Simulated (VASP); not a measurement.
# BIr (P-6m2) in VASP: single point with r2SCAN

Aim: the single point of BIr with r2SCAN.

Program: VASP 6.6.1. These are calculated values, not measurements. Logs are shortened: lines on timing, memory, paths and dates and some standing lists are left out, and cuts for length are marked.

## Step 1: The cell of the first run

Symmetry: P-6m2, No. 187, hexagonal system. Conventional cell: a = 3.042 Å, b = 3.042 Å, c = 2.703 Å, α = 90.00°, β = 90.00°, γ = 120.00°. Within 2.9 Å of B (site symmetry -6m2) lie 6 Ir at 2.22 Å and 2 B at 2.70 Å. Ir (site symmetry -6m2) has 6 B at 2.22 Å and 2 Ir at 2.70 Å within 2.9 Å.

## Step 2: Single point, r2SCAN

The input, POSCAR:

```
BIr
1.0
    6.0842161614     -0.0000000008      0.0000000000
   -1.5210540407      2.6345428796      0.0000000000
    0.0000000000      0.0000000000      2.7029723100
B Ir
2 2
Direct
    0.1666666643      0.6666666643      0.5000000000
    0.6666666643      0.6666666643      0.5000000000
    0.0000000000      0.0000000000      0.0000000000
    0.5000000000      0.0000000000      0.0000000000
```

The input, INCAR.step1:

```
PREC = Accurate ; ENCUT = 550
ISMEAR = 1 ; SIGMA = 0.1
LREAL = F ; LASPH = T
NELM = 120 ; NBANDS = 20
GGA = PE ; ALGO = Normal
EDIFF = 1E-5 ; LWAVE = T
LCHARG = F ; GGA_COMPAT = F
```

The input, INCAR.step2:

```
PREC = Accurate ; ENCUT = 550
EDIFF = 1E-6 ; ISMEAR = 1
SIGMA = 0.1 ; LREAL = F
LASPH = T ; NELM = 120
ALGO = Normal ; ISIF = 2
LWAVE = F ; LCHARG = F
METAGGA = R2SCAN ; LMIXTAU = T
NBANDS = 20 ; ISTART = 1
GGA_COMPAT = F
```

The input, KPOINTS:

```
Automatic mesh
0
Gamma
  4 8 8
```

Potentials or basis: VASP PAW PBE potentials, release 64 (B, Ir).

Launch:

```sh
$ cat potpaw_PBE.64/B/POTCAR potpaw_PBE.64/Ir/POTCAR > POTCAR
$ cp INCAR.step1 INCAR
$ mpirun -np 1 vasp_std > vasp.out
$ cp INCAR.step2 INCAR
$ mpirun -np 1 vasp_std > vasp.out
```

OUTCAR:

```text
PREC = Accurate
   ENCUT = 550
   EDIFF = 1E-6
   ISMEAR = 1
   LREAL = F
   LASPH = T
   NELM = 120
   ISIF = 2
   METAGGA = R2SCAN
   ISTART = 1

 ion  position               nearest neighbor table
   1  0.167  0.667  0.500-   3 2.22   3 2.22   3 2.22   3 2.22   4 2.22   4 2.22
   2  0.667  0.667  0.500-   4 2.22   4 2.22   4 2.22   4 2.22   3 2.22   3 2.22
   3  0.000  0.000  0.000-   1 2.22   1 2.22   1 2.22   1 2.22   2 2.22   2 2.22   4 3.04   4 3.04
                             4 3.04   4 3.04
   4  0.500  0.000  0.000-   2 2.22   2 2.22   2 2.22   2 2.22   1 2.22   1 2.22   3 3.04   3 3.04
                             3 3.04   3 3.04

  Warning from LATTYP: Monoclinic adjustment (A1->A3, A2->A1, A3->A2)!
  LATTYP: Found a simple orthorhombic cell.
 ALAT       =     2.7029723100
 B/A-ratio  =     1.1254677194
 C/A-ratio  =     1.9493672717

  Lattice vectors:

 A1 = (   0.0000000000,   0.0000000000,  -2.7029723100)
 A2 = (  -1.5210540407,   2.6345428796,   0.0000000000)
 A3 = (   4.5631621207,   2.6345428788,   0.0000000000)

Analysis of symmetry for initial positions (statically):
=====================================================================
 Subroutine PRICEL returns following result:

  LATTYP: Found a hexagonal cell.
 ALAT       =     3.0421080807
 C/A-ratio  =     0.8885194866

  Lattice vectors:

 A1 = (   3.0421080807,  -0.0000000004,   0.0000000000)
 A2 = (  -1.5210540407,   2.6345428796,   0.0000000000)
 A3 = (   0.0000000000,   0.0000000000,   2.7029723100)

   2 primitive cells build up your supercell.

 Routine SETGRP: Setting up the symmetry group for a
 simple orthorhombic supercell.

 Subroutine GETGRP returns: Found  4 space group operations
 (whereof  4 operations were pure point group operations)
 out of a pool of  8 trial point group operations.

The static configuration has the point symmetry C_2v.

Analysis of symmetry for dynamics (positions and initial velocities):
=====================================================================
 Subroutine PRICEL returns following result:

  LATTYP: Found a hexagonal cell.
 ALAT       =     3.0421080807
 C/A-ratio  =     0.8885194866

  Lattice vectors:

 A1 = (   3.0421080807,  -0.0000000004,   0.0000000000)
 A2 = (  -1.5210540407,   2.6345428796,   0.0000000000)
 A3 = (   0.0000000000,   0.0000000000,   2.7029723100)

   2 primitive cells build up your supercell.

 Routine SETGRP: Setting up the symmetry group for a
 simple orthorhombic supercell.

 Subroutine GETGRP returns: Found  4 space group operations
 (whereof  4 operations were pure point group operations)
 out of a pool of  8 trial point group operations.

The dynamic configuration has the point symmetry C_2v.

 Subroutine INISYM returns: Found  4 space group operations
 (whereof  4 operations are pure point group operations),
 and found     2 'primitive' translations

----------------------------------------------------------------------------------------

                                     Primitive cell

  volume of cell :      21.6631

  direct lattice vectors                    reciprocal lattice vectors
     3.042108081 -0.000000000  0.000000000     0.328719419  0.189786245  0.000000000
    -1.521054041  2.634542880  0.000000000     0.000000000  0.379572490  0.000000000
     0.000000000  0.000000000  2.702972310     0.000000000  0.000000000  0.369963094

  length of vectors
     3.042108081  3.042108081  2.702972310     0.379572490  0.379572490  0.369963094

  position of ions in fractional coordinates (direct lattice)
     0.333333329  0.666666664  0.500000000
     0.000000000  0.000000000  0.000000000

  ion indices of the primitive-cell ions
   primitive index   ion index
                 1           1
                 2           3

----------------------------------------------------------------------------------------

 KPOINTS: Automatic mesh

Automatic generation of k-mesh.
 Grid dimensions read from file:
 generate k-points for:    4    8    8

 Generating k-lattice:

  Cartesian coordinates                     Fractional coordinates (reciprocal lattice)
     0.041089927  0.023723281  0.000000000     0.250000000  0.000000000  0.000000000
     0.000000000  0.047446561  0.000000000     0.000000000  0.125000000  0.000000000
     0.000000000  0.000000000  0.046245387     0.000000000  0.000000000  0.125000000

  Length of vectors
     0.047446561  0.047446561  0.046245387

  Shift w.r.t. Gamma in fractional coordinates (k-lattice)
     0.000000000  0.000000000  0.000000000

 Subroutine IBZKPT returns following result:
 ===========================================

 Found     65 irreducible k-points:

 Following reciprocal coordinates:
            Coordinates               Weight
  0.000000  0.000000  0.000000      1.000000
  0.250000  0.000000  0.000000      2.000000
  0.500000  0.000000  0.000000      1.000000
 -0.000000  0.125000  0.000000      4.000000
  0.250000  0.125000  0.000000      4.000000
 -0.000000  0.250000  0.000000      4.000000
[... 16 lines left out ...]
  0.500000  0.375000  0.125000      8.000000
 -0.000000  0.500000  0.125000      2.000000
 [... further k-points ...]
   k-points           NKPTS =     65   k-points in BZ     NKDIM =     65   number of bands    NBANDS=     20
   number of dos      NEDOS =    301   number of ions     NIONS =      4
   total plane-waves  NPLWV =  27648
   dimension x,y,z NGX =    48 NGY =   24 NGZ =   24
   dimension x,y,z NGXF=    96 NGYF=   48 NGZF=   48
   ions per type =               2   2
   NGX,Y,Z   is equivalent  to a cutoff of  13.12, 13.12, 14.76 a.u.
   NGXF,Y,Z  is equivalent  to a cutoff of  26.23, 26.23, 29.52 a.u.
 SYSTEM =  unknown system
   PREC   = accura    normal or accurate (medium, high low for compatibility)
   ISTART =      1    job   : 0-new  1-cont  2-samecut
   ICHARG =      0    charge: 1-file 2-atom 10-const
   ISPIN  =      1    spin polarized calculation?
   LNONCOLLINEAR =      F non collinear calculations
   LSORBIT =      F    spin-orbit coupling
   LASPH  =      T    aspherical Exc in radial PAW
   ENCUT  =  550.0 eV  40.42 Ry    6.36 a.u.  11.63  5.82  5.17*2*pi/ulx,y,z
   NELM   =    120;   NELMIN=  2; NELMDL=  0     # of ELM steps
   EDIFF  = 0.1E-05   stopping-criterion for ELM
   LREAL  =      F    real-space projection
   EDIFFG = 0.1E-04   stopping-criterion for IOM
   NSW    =      0    number of steps for IOM
   IBRION =     -1    ionic relax: 0-MD 1-quasi-New 2-CG
   NFREE  =      0    steps in history (QN), initial steepest desc. (CG)
   ISIF   =      2    stress and relaxation
   ISYM   =      2    0-nonsym 1-usesym 2-fastsym
   POTIM  = 0.5000    time-step for ionic-motion
   TEBEG  =    0.0;   TEEND  =   0.0 temperature during run
   PSTRESS=    0.0 pullay stress
   NELECT =      24.0000    total number of electrons
   NUPDOWN=      -1.0000    fix difference up-down
   EMIN   =  10.00;   EMAX   =-10.00  energy-range for DOS
   EFERMI =   0.00;   METHOD = LEGACY
   ISMEAR =     1;   SIGMA  =   0.10  broadening in eV -4-tet -1-fermi 0-gaus
   EFERMI_NEDOS =   21; number of points for ismear=-14 and -15
   IALGO  =     38    algorithm
   IMIX   =      4    mixing-type and parameters
     AMIX     =   0.40;   BMIX     =  1.00
     AMIX_MAG =   1.60;   BMIX_MAG =  1.00
  volume/ion in A,a.u.               =      10.83        73.10
  Fermi-wavevector in a.u.,A,eV,Ry     =   1.344502  2.540740 24.595051  1.807685
  Thomas-Fermi vector in A             =   2.472490
   LORBIT       =      0    0 simple, 1 ext, 2 COOP (PROOUT), +10 PAW based schemes
   METAGGA = R2SCAN    functional components
   LHFCALC =     F    Hartree Fock is set to
   AEXX    =    0.0000 exact exchange contribution
   IVDW    =     0    specifies the selected vdW correction
   LEPSILON=     F    determine dielectric tensor
   LRPA    =     F    only Hartree local field effects (RPA)
 non-spin polarized calculation
 Methfessel and Paxton  Order N= 1 SIGMA  =   0.10
  energy-cutoff  :      550.00
  volume of cell :       43.33
 maximum number of plane-waves:      1288
 NGX is ok and might be reduce to    48
   NGX = 23   NGY = 11   NGZ = 11

 number of electron      24.0000001 magnetization

 Free energy of the ion-electron system (eV)
  ---------------------------------------------------
  ext. energy  EPLUGINS =         0.00000000
  ---------------------------------------------------
  free energy    TOTEN  =      -120.20925037 eV

  energy without entropy =     -120.20636598  energy(sigma->0) =     -120.20828891

 E-fermi :   9.1313     XC(G=0): -14.2821

 val. band max:        9.0896667068   @ k =  -0.0000   0.1250   0.0000
 cond. band min:       9.1433739198   @ k =   0.5000   0.5000   0.3750
 fundamental gap:      0.0537072130
 Fermi energy:         9.1312877992

 k-point     1 :       0.0000    0.0000    0.0000
  band No.  band energies     occupation
      1      -4.8355      2.00000
      2      -1.3860      2.00000
      3       1.2298      2.00000
      4       2.4836      2.00000
      5       3.5429      2.00000
      6       3.7978      2.00000
[... 12 lines left out ...]
     19      18.0232      0.00000
     20      21.3052      0.00000

 k-point     2 :       0.2500    0.0000    0.0000
  band No.  band energies     occupation
      1      -4.4595      2.00000
      2      -2.1146      2.00000
      3       1.5432      2.00000
      4       2.4975      2.00000
      5       3.5680      2.00000
      6       3.5790      2.00000
[... 12 lines left out ...]
     19      18.9038      0.00000
     20      21.0778      0.00000

 k-point     3 :       0.5000    0.0000    0.0000
  band No.  band energies     occupation
      1      -3.4319      2.00000
      2      -3.4319      2.00000
      3       2.1565      2.00000
      4       2.1565      2.00000
      5       3.4656      2.00000
      6       3.4656      2.00000
[... 12 lines left out ...]
     19      20.5078      0.00000
     20      20.5078      0.00000

 k-point     4 :      -0.0000    0.1250    0.0000
  band No.  band energies     occupation
      1      -4.4595      2.00000
      2      -1.3321      2.00000
      3       1.2386      2.00000
      4       2.4975      2.00000
      5       3.5680      2.00000
      6       3.5823      2.00000
[... 429 lines left out ...]
 k-point    23 :       0.5000    0.3750    0.1250
  band No.  band energies     occupation
      1      -2.1948      2.00000
      2      -0.3483      2.00000
      3       1.4189      2.00000
      4       1.9992      2.00000
      5       3.1775      2.00000
      6       3.7195      2.00000
[... 12 lines left out ...]
     19      21.7179      0.00000
     20      22.6308      0.00000

 k-point    24 :      -0.0000    0.5000    0.1250
  band No.  band energies     occupation
      1      -1.0784      2.00000
      2      -1.0784      2.00000
      3       1.2943      2.00000
      4       1.2943      2.00000
      5       3.2259      2.00000
      6       3.2259      2.00000
[... 12 lines left out ...]
     19      21.0976      0.00000
     20      21.0976      0.00000

 [... further k-points ...]
[... 5 lines left out ...]
  --------------------------------------------------------------------------------------
  -------------------------------------------------------------------------------------
  Total       -0.0385268     -0.0384866      0.3759935     -0.0000348     -0.0000000      0.0000000
  in kB       -1.4246958     -1.4232097     13.9039896     -0.0012870     -0.0000000      0.0000000
  external PRESSURE =       3.6853614 kB  Pullay stress =       0.0000000 kB

 VOLUME and BASIS-vectors are now :
 -----------------------------------------------------------------------------
  energy-cutoff  :      550.00
  volume of cell :       43.33
      direct lattice vectors                 reciprocal lattice vectors
     6.084216161 -0.000000001  0.000000000     0.164359709  0.094893122  0.000000000
    -1.521054041  2.634542880  0.000000000     0.000000000  0.379572490  0.000000000
     0.000000000  0.000000000  2.702972310     0.000000000  0.000000000  0.369963094

 POSITION                                       TOTAL-FORCE (eV/Angst)
 -----------------------------------------------------------------------------------
     -0.00000      1.75636      1.35149         0.000001      0.000001     -0.000000
      3.04211      1.75636      1.35149         0.000001      0.000001     -0.000000
      0.00000      0.00000      0.00000        -0.000001     -0.000001     -0.000000
      3.04211     -0.00000      0.00000        -0.000001     -0.000001      0.000000
 -----------------------------------------------------------------------------------
    total drift:                               -0.000006     -0.000003      0.000000

  FREE ENERGIE OF THE ION-ELECTRON SYSTEM (eV)
  ---------------------------------------------------
  free  energy   TOTEN  =      -120.2092503747 eV

  energy  without entropy=     -120.2063659767  energy(sigma->0) =     -120.20828891
```

Wall time 2.5 min (1 thread of Intel Xeon Platinum 8259CL at 2.50GHz (Skylake/Cascade Lake), shared host); peak memory 0.21 GiB.

What came out:

| Quantity | Value |
| --- | --- |
| Free energy | -120.2093 eV |
| Pressure | 0.4 GPa |
| Band gap on the k mesh | zero (bands 12 and 13 overlap by 1.11 eV) |

Caveat: the PAW data sets were made with another functional, which shifts forces and pressure a little; spin-orbit coupling is left out, which moves the levels of the heavy elements.

The gap in the log of VASP goes by the Fermi energy; the results here count the filled bands.